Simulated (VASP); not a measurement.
# TiClO (Pmmn) in VASP: a series of runs

The runs below take TiClO through single point, relaxation of the atoms, with PBEsol+D3(BJ)+U.

All numbers are computed with VASP 6.6.1; they aren't measurements. Logs are shortened: lines on timing, memory, paths and dates and some standing lists are left out, and cuts for length are marked.

### 1 The cell of the first run

The structure is orthorhombic, space group Pmmn (No. 59). The conventional cell has a = 3.380 Å, b = 3.790 Å, c = 8.030 Å, α = 90.00°, β = 90.00°, γ = 90.00°. Ti (site symmetry mm2) has 4 O at 1.97 to 2.17 Å and 2 Cl at 2.41 Å within 2.6 Å. Within 3.2 Å of Cl (site symmetry mm2) lie 2 Ti at 2.41 Å and 1 O at 3.08 Å. Within 2.7 Å of O (site symmetry mm2) lie 4 Ti at 1.97 to 2.17 Å and 4 O at 2.67 Å.

### 2 Single point, PBEsol+D3(BJ)+U, collinear spin

INCAR

```
PREC     = Accurate       # precision mode
ENCUT    = 520            # plane-wave cutoff, eV
EDIFF    = 1E-7           # SCF threshold, eV
ISMEAR   = 0              # smearing method
SIGMA    = 0.01           # smearing width, eV
LREAL    = F              # projectors in reciprocal space
LASPH    = T              # aspherical terms in the spheres
NELM     = 150            # most SCF steps
ALGO     = Normal         # electronic algorithm
ISIF     = 2              # what is computed and relaxed
LWAVE    = F              # write WAVECAR
LCHARG   = F              # write CHGCAR
ISPIN    = 2              # spin polarisation
MAGMOM   = 1 1 0 0 0 0    # initial moments
LORBIT   = 11             # projections on sites
NUPDOWN  = 2.0            # fixed moment
LMAXMIX  = 4              # l up to which the mixer works
LDAU     = T              # DFT+U
LDAUTYPE = 2            
LDAUL    = 2 -1 -1        # shell
LDAUU    = 3 0 0          # U, eV
LDAUJ    = 0 0 0        
LDAUPRINT= 1            
GGA      = PS             # functional
IVDW     = 12             # dispersion correction
NBANDS   = 38             # bands
KPAR     = 4
```

KPOINTS

```
regular mesh
0
Gamma
  8 8 3
```

POSCAR

```
TiClO
1.0
    3.3800000000      0.0000000000      0.0000000000
    0.0000000000      3.7900000000      0.0000000000
    0.0000000000      0.0000000000      8.0300000000
Ti Cl O
2 2 2
Direct
    0.0000000000      0.5000000000      0.1180037058
    0.5000000000      0.0000000000      0.8819962942
    0.5000000000      0.5000000000      0.3315801681
    0.0000000000      0.0000000000      0.6684198319
    0.5000000000      0.5000000000      0.9477466694
    0.0000000000      0.0000000000      0.0522533306
```

Potentials or basis: VASP PAW PBE potentials, release 64 (Ti_sv, Cl, O).

Run with:

```console
$ cat potpaw_PBE.64/Ti_sv/POTCAR potpaw_PBE.64/Cl/POTCAR potpaw_PBE.64/O/POTCAR > POTCAR
$ mpirun -np 4 vasp_std > vasp.out
```

OUTCAR:

```text
PREC = Accurate
   ENCUT = 520
   EDIFF = 1E-7
   ISMEAR = 0
   LREAL = F
   LASPH = T
   NELM = 150
   ISIF = 2
   ISPIN = 2
   LORBIT = 11
   NUPDOWN = 2.0
   GGA = PS
   IVDW = 12
 IVDW          = 12

 ion  position               nearest neighbor table
   1  0.000  0.500  0.118-   6 1.97   6 1.97   5 2.17   5 2.17   3 2.41   3 2.41
   2  0.500  0.000  0.882-   5 1.97   5 1.97   6 2.17   6 2.17   4 2.41   4 2.41
   3  0.500  0.500  0.332-   1 2.41   1 2.41
   4  0.000  0.000  0.668-   2 2.41   2 2.41
   5  0.500  0.500  0.948-   2 1.97   2 1.97   1 2.17   1 2.17
   6  0.000  0.000  0.052-   1 1.97   1 1.97   2 2.17   2 2.17

  LATTYP: Found a simple orthorhombic cell.
 ALAT       =     3.3800000000
 B/A-ratio  =     1.1213017751
 C/A-ratio  =     2.3757396450

  Lattice vectors:

 A1 = (   3.3800000000,   0.0000000000,   0.0000000000)
 A2 = (   0.0000000000,   3.7900000000,   0.0000000000)
 A3 = (   0.0000000000,   0.0000000000,   8.0300000000)

Analysis of symmetry for initial positions (statically):
=====================================================================
 Subroutine PRICEL returns:
 Original cell was already a primitive cell.

 Routine SETGRP: Setting up the symmetry group for a
 simple orthorhombic supercell.

 Subroutine GETGRP returns: Found  8 space group operations
 (whereof  4 operations were pure point group operations)
 out of a pool of  8 trial point group operations.

The static configuration has the point symmetry C_2v.
 The point group associated with its full space group is D_2h.

Analysis of symmetry for dynamics (positions and initial velocities):
=====================================================================
 Subroutine PRICEL returns:
 Original cell was already a primitive cell.

 Routine SETGRP: Setting up the symmetry group for a
 simple orthorhombic supercell.

 Subroutine GETGRP returns: Found  8 space group operations
 (whereof  4 operations were pure point group operations)
 out of a pool of  8 trial point group operations.

The dynamic configuration has the point symmetry C_2v.
 The point group associated with its full space group is D_2h.

Analysis of structural, dynamic, and magnetic symmetry:
=====================================================================
 Subroutine PRICEL returns:
 Original cell was already a primitive cell.

 Routine SETGRP: Setting up the symmetry group for a
 simple orthorhombic supercell.

 Subroutine GETGRP returns: Found  8 space group operations
 (whereof  4 operations were pure point group operations)
 out of a pool of  8 trial point group operations.

The overall configuration has the point symmetry C_2v.
 The point group associated with its full space group is D_2h.

 Subroutine INISYM returns: Found  8 space group operations
 (whereof  4 operations are pure point group operations),
 and found     1 'primitive' translations

----------------------------------------------------------------------------------------

                                     Primitive cell

  volume of cell :     102.8659
[... 158 lines left out ...]
  0.0000  0.0000  0.0558  0.0000  0.1482

 occupancies and eigenvectors

  o =  0.0307  v =  0.0000  0.0000  0.0000  0.0000  0.0000  0.0000  0.0000 -0.9033  0.0000  0.4290      0.0000  0.0000  0.0000  0.0000  0.0000  0.0000  0.0000  0.0000  0.0000  0.0000
  o =  0.0539  v =  0.0000  0.0000  0.0000  0.0000  0.0000  1.0000  0.0000  0.0000  0.0000  0.0000      0.0000  0.0000  0.0000  0.0000  0.0000  0.0000  0.0000  0.0000  0.0000  0.0000
  o =  0.0615  v =  1.0000  0.0000  0.0000  0.0000  0.0000  0.0000  0.0000  0.0000  0.0000  0.0000      0.0000  0.0000  0.0000  0.0000  0.0000  0.0000  0.0000  0.0000  0.0000  0.0000
  o =  0.0717  v =  0.0000  0.0000  0.0000  0.0000  0.0000  0.0000  1.0000  0.0000  0.0000  0.0000      0.0000  0.0000  0.0000  0.0000  0.0000  0.0000  0.0000  0.0000  0.0000  0.0000
  o =  0.0847  v =  0.0000  1.0000  0.0000  0.0000  0.0000  0.0000  0.0000  0.0000  0.0000  0.0000      0.0000  0.0000  0.0000  0.0000  0.0000  0.0000  0.0000  0.0000  0.0000  0.0000
  o =  0.1312  v =  0.0000  0.0000  0.0000  0.0000  0.0000  0.0000  0.0000  0.0000 -1.0000  0.0000      0.0000  0.0000  0.0000  0.0000  0.0000  0.0000  0.0000  0.0000  0.0000  0.0000
  o =  0.1430  v =  0.0000  0.0000  0.0000  1.0000  0.0000  0.0000  0.0000  0.0000  0.0000  0.0000      0.0000  0.0000  0.0000  0.0000  0.0000  0.0000  0.0000  0.0000  0.0000  0.0000
  o =  0.1747  v =  0.0000  0.0000  0.0000  0.0000  0.0000  0.0000  0.0000 -0.4290  0.0000 -0.9033      0.0000  0.0000  0.0000  0.0000  0.0000  0.0000  0.0000  0.0000  0.0000  0.0000
  o =  0.2008  v =  0.0000  0.0000 -0.4357  0.0000 -0.9001  0.0000  0.0000  0.0000  0.0000  0.0000      0.0000  0.0000  0.0000  0.0000  0.0000  0.0000  0.0000  0.0000  0.0000  0.0000
  o =  0.8614  v =  0.0000  0.0000 -0.9001  0.0000  0.4357  0.0000  0.0000  0.0000  0.0000  0.0000      0.0000  0.0000  0.0000  0.0000  0.0000  0.0000  0.0000  0.0000  0.0000  0.0000

atom =   2  type =  1  l = 2

 onsite density matrix

spin component  1

  0.0615  0.0000  0.0000  0.0000  0.0000
  0.0000  0.0847  0.0000  0.0000  0.0000
  0.0000  0.0000  0.7360  0.0000 -0.2591
  0.0000  0.0000  0.0000  0.1430  0.0000
  0.0000  0.0000 -0.2591  0.0000  0.3262

spin component  2

  0.0539  0.0000  0.0000  0.0000  0.0000
  0.0000  0.0717  0.0000  0.0000  0.0000
  0.0000  0.0000  0.0572  0.0000  0.0558
  0.0000  0.0000  0.0000  0.1312  0.0000
  0.0000  0.0000  0.0558  0.0000  0.1482

 occupancies and eigenvectors

  o =  0.0307  v =  0.0000  0.0000  0.0000  0.0000  0.0000  0.0000  0.0000 -0.9033  0.0000  0.4290      0.0000  0.0000  0.0000  0.0000  0.0000  0.0000  0.0000  0.0000  0.0000  0.0000
  o =  0.0539  v =  0.0000  0.0000  0.0000  0.0000  0.0000  1.0000  0.0000  0.0000  0.0000  0.0000      0.0000  0.0000  0.0000  0.0000  0.0000  0.0000  0.0000  0.0000  0.0000  0.0000
  o =  0.0615  v =  1.0000  0.0000  0.0000  0.0000  0.0000  0.0000  0.0000  0.0000  0.0000  0.0000      0.0000  0.0000  0.0000  0.0000  0.0000  0.0000  0.0000  0.0000  0.0000  0.0000
  o =  0.0717  v =  0.0000  0.0000  0.0000  0.0000  0.0000  0.0000  1.0000  0.0000  0.0000  0.0000      0.0000  0.0000  0.0000  0.0000  0.0000  0.0000  0.0000  0.0000  0.0000  0.0000
  o =  0.0847  v =  0.0000  1.0000  0.0000  0.0000  0.0000  0.0000  0.0000  0.0000  0.0000  0.0000      0.0000  0.0000  0.0000  0.0000  0.0000  0.0000  0.0000  0.0000  0.0000  0.0000
  o =  0.1312  v =  0.0000  0.0000  0.0000  0.0000  0.0000  0.0000  0.0000  0.0000 -1.0000  0.0000      0.0000  0.0000  0.0000  0.0000  0.0000  0.0000  0.0000  0.0000  0.0000  0.0000
  o =  0.1430  v =  0.0000  0.0000  0.0000  1.0000  0.0000  0.0000  0.0000  0.0000  0.0000  0.0000      0.0000  0.0000  0.0000  0.0000  0.0000  0.0000  0.0000  0.0000  0.0000  0.0000
  o =  0.1747  v =  0.0000  0.0000  0.0000  0.0000  0.0000  0.0000  0.0000 -0.4290  0.0000 -0.9033      0.0000  0.0000  0.0000  0.0000  0.0000  0.0000  0.0000  0.0000  0.0000  0.0000
  o =  0.2008  v =  0.0000  0.0000 -0.4357  0.0000 -0.9001  0.0000  0.0000  0.0000  0.0000  0.0000      0.0000  0.0000  0.0000  0.0000  0.0000  0.0000  0.0000  0.0000  0.0000  0.0000
  o =  0.8614  v =  0.0000  0.0000 -0.9001  0.0000  0.4357  0.0000  0.0000  0.0000  0.0000  0.0000      0.0000  0.0000  0.0000  0.0000  0.0000  0.0000  0.0000  0.0000  0.0000  0.0000

 number of electron      50.0000008 magnetization       2.0000002

 Free energy of the ion-electron system (eV)
  ---------------------------------------------------
  ext. energy  EPLUGINS =         0.00000000
  ---------------------------------------------------
  free energy    TOTEN  =       -41.69863756 eV

  energy without entropy =      -41.69863756  energy(sigma->0) =      -41.69863756

 E-fermi :   1.9646     XC(G=0):  -9.7569

 val. band max:        4.3112108801   @ k =   0.3750   0.1250   0.0000
 cond. band min:       5.4114939042   @ k =   0.0000   0.0000   0.0000
 fundamental gap:      1.1002830241
 Fermi energy:         4.4398831637

 spin component 1

 k-point     1 :       0.0000    0.0000    0.0000
  band No.  band energies     occupation
      1     -53.6334      1.00000
      2     -53.5978      1.00000
      3     -30.2991      1.00000
      4     -30.1879      1.00000
      5     -29.9012      1.00000
      6     -29.8779      1.00000
[... 1913 lines left out ...]
     36      11.1394      0.00000
     37      13.0268      0.00000

 [... further k-points ...]

 [bands above 37 left out]

------------------------ aborting loop because EDIFF is reached ----------------------------------------

 Edisp (eV)   -1.25744

 E8    (eV) :    -0.7832

  FORCE on cell =-STRESS in cart. coord.  units (eV):
  Direction    XX          YY          ZZ          XY          YZ          ZX
  --------------------------------------------------------------------------------------
  -------------------------------------------------------------------------------------
  Total       0.92432     0.96873    -0.38027     0.00000     0.00000     0.00000
  in kB      14.39662    15.08829    -5.92293     0.00000     0.00000     0.00000
  external pressure =        7.85 kB  Pullay stress =        0.00 kB

 VOLUME and BASIS-vectors are now :
 -----------------------------------------------------------------------------
  energy-cutoff  :      520.00
  volume of cell :      102.87
      direct lattice vectors                 reciprocal lattice vectors
     3.380000000  0.000000000  0.000000000     0.295857988  0.000000000  0.000000000
     0.000000000  3.790000000  0.000000000     0.000000000  0.263852243  0.000000000
     0.000000000  0.000000000  8.030000000     0.000000000  0.000000000  0.124533001

 POSITION                                       TOTAL-FORCE (eV/Angst)
 -----------------------------------------------------------------------------------
      0.00000      1.89500      0.94757         0.000000      0.000000      0.078369
      1.69000      0.00000      7.08243         0.000000      0.000000     -0.078369
      1.69000      1.89500      2.66259         0.000000      0.000000      0.051603
      0.00000      0.00000      5.36741         0.000000      0.000000     -0.051603
      1.69000      1.89500      7.61041         0.000000      0.000000     -0.010698
      0.00000      0.00000      0.41959         0.000000      0.000000      0.010698
 -----------------------------------------------------------------------------------
    total drift:                                0.000000     -0.000000      0.000000

  FREE ENERGIE OF THE ION-ELECTRON SYSTEM (eV)
  ---------------------------------------------------
  free  energy   TOTEN  =       -42.9560791221 eV

  energy  without entropy=      -42.9560791221  energy(sigma->0) =      -42.95607912

 total charge

# of ion       s       p       d       tot
------------------------------------------
    1        2.176   6.186   1.790  10.152
    2        2.176   6.186   1.790  10.152
    3        1.591   3.535   0.000   5.126
    4        1.591   3.535   0.000   5.126
    5        1.556   3.519   0.000   5.076
    6        1.556   3.519   0.000   5.076
--------------------------------------------------
tot         10.648  26.480   3.581  40.709

 magnetization (x)

# of ion       s       p       d       tot
------------------------------------------
    1        0.008   0.007   0.885   0.900
    2        0.008   0.007   0.885   0.900
    3       -0.000  -0.004   0.000  -0.005
    4       -0.000  -0.004   0.000  -0.005
    5       -0.001  -0.011   0.000  -0.013
    6       -0.001  -0.011   0.000  -0.013
--------------------------------------------------
tot          0.013  -0.018   1.770   1.765
```

Run time: 76 s. Hardware: 4 MPI ranks of Intel Xeon 6975P-C (Granite Rapids), shared host; peak memory 0.43 GiB.

What came out:

* Free energy: -42.9561 eV
* Pressure: 0.8 GPa
* Largest force: 0.078 eV/Å
* Net moment: 2.00 μB per cell
* Site moments: Ti +0.90; Cl -0.01; O -0.01 μB
* Valence electrons inside the program's atomic spheres: Ti 10.15; Cl 5.13; O 5.08
* Dispersion energy per atom: -0.210 eV

Forces on the atoms (eV/Å):
```
Ti   0.000  0.000  0.078
Ti   0.000  0.000 -0.078
Cl   0.000  0.000  0.052
Cl   0.000  0.000 -0.052
O    0.000  0.000 -0.011
O    0.000  0.000  0.011
```

Eigenvalues of the final occupation matrices:
```tsv
site	spin	trace	eigenvalues
site 1 d	1	1.35	0.06 0.08 0.14 0.20 0.86
site 1 d	2	0.46	0.03 0.05 0.07 0.13 0.17
site 2 d	1	1.35	0.06 0.08 0.14 0.20 0.86
site 2 d	2	0.46	0.03 0.05 0.07 0.13 0.17
```

Caveat: the PAW data sets were made with another functional, which shifts forces and pressure a little; the total moment is fixed, so each spin has its own Fermi level and the state may be an excited one.

(Continued in part 2 of 2.)
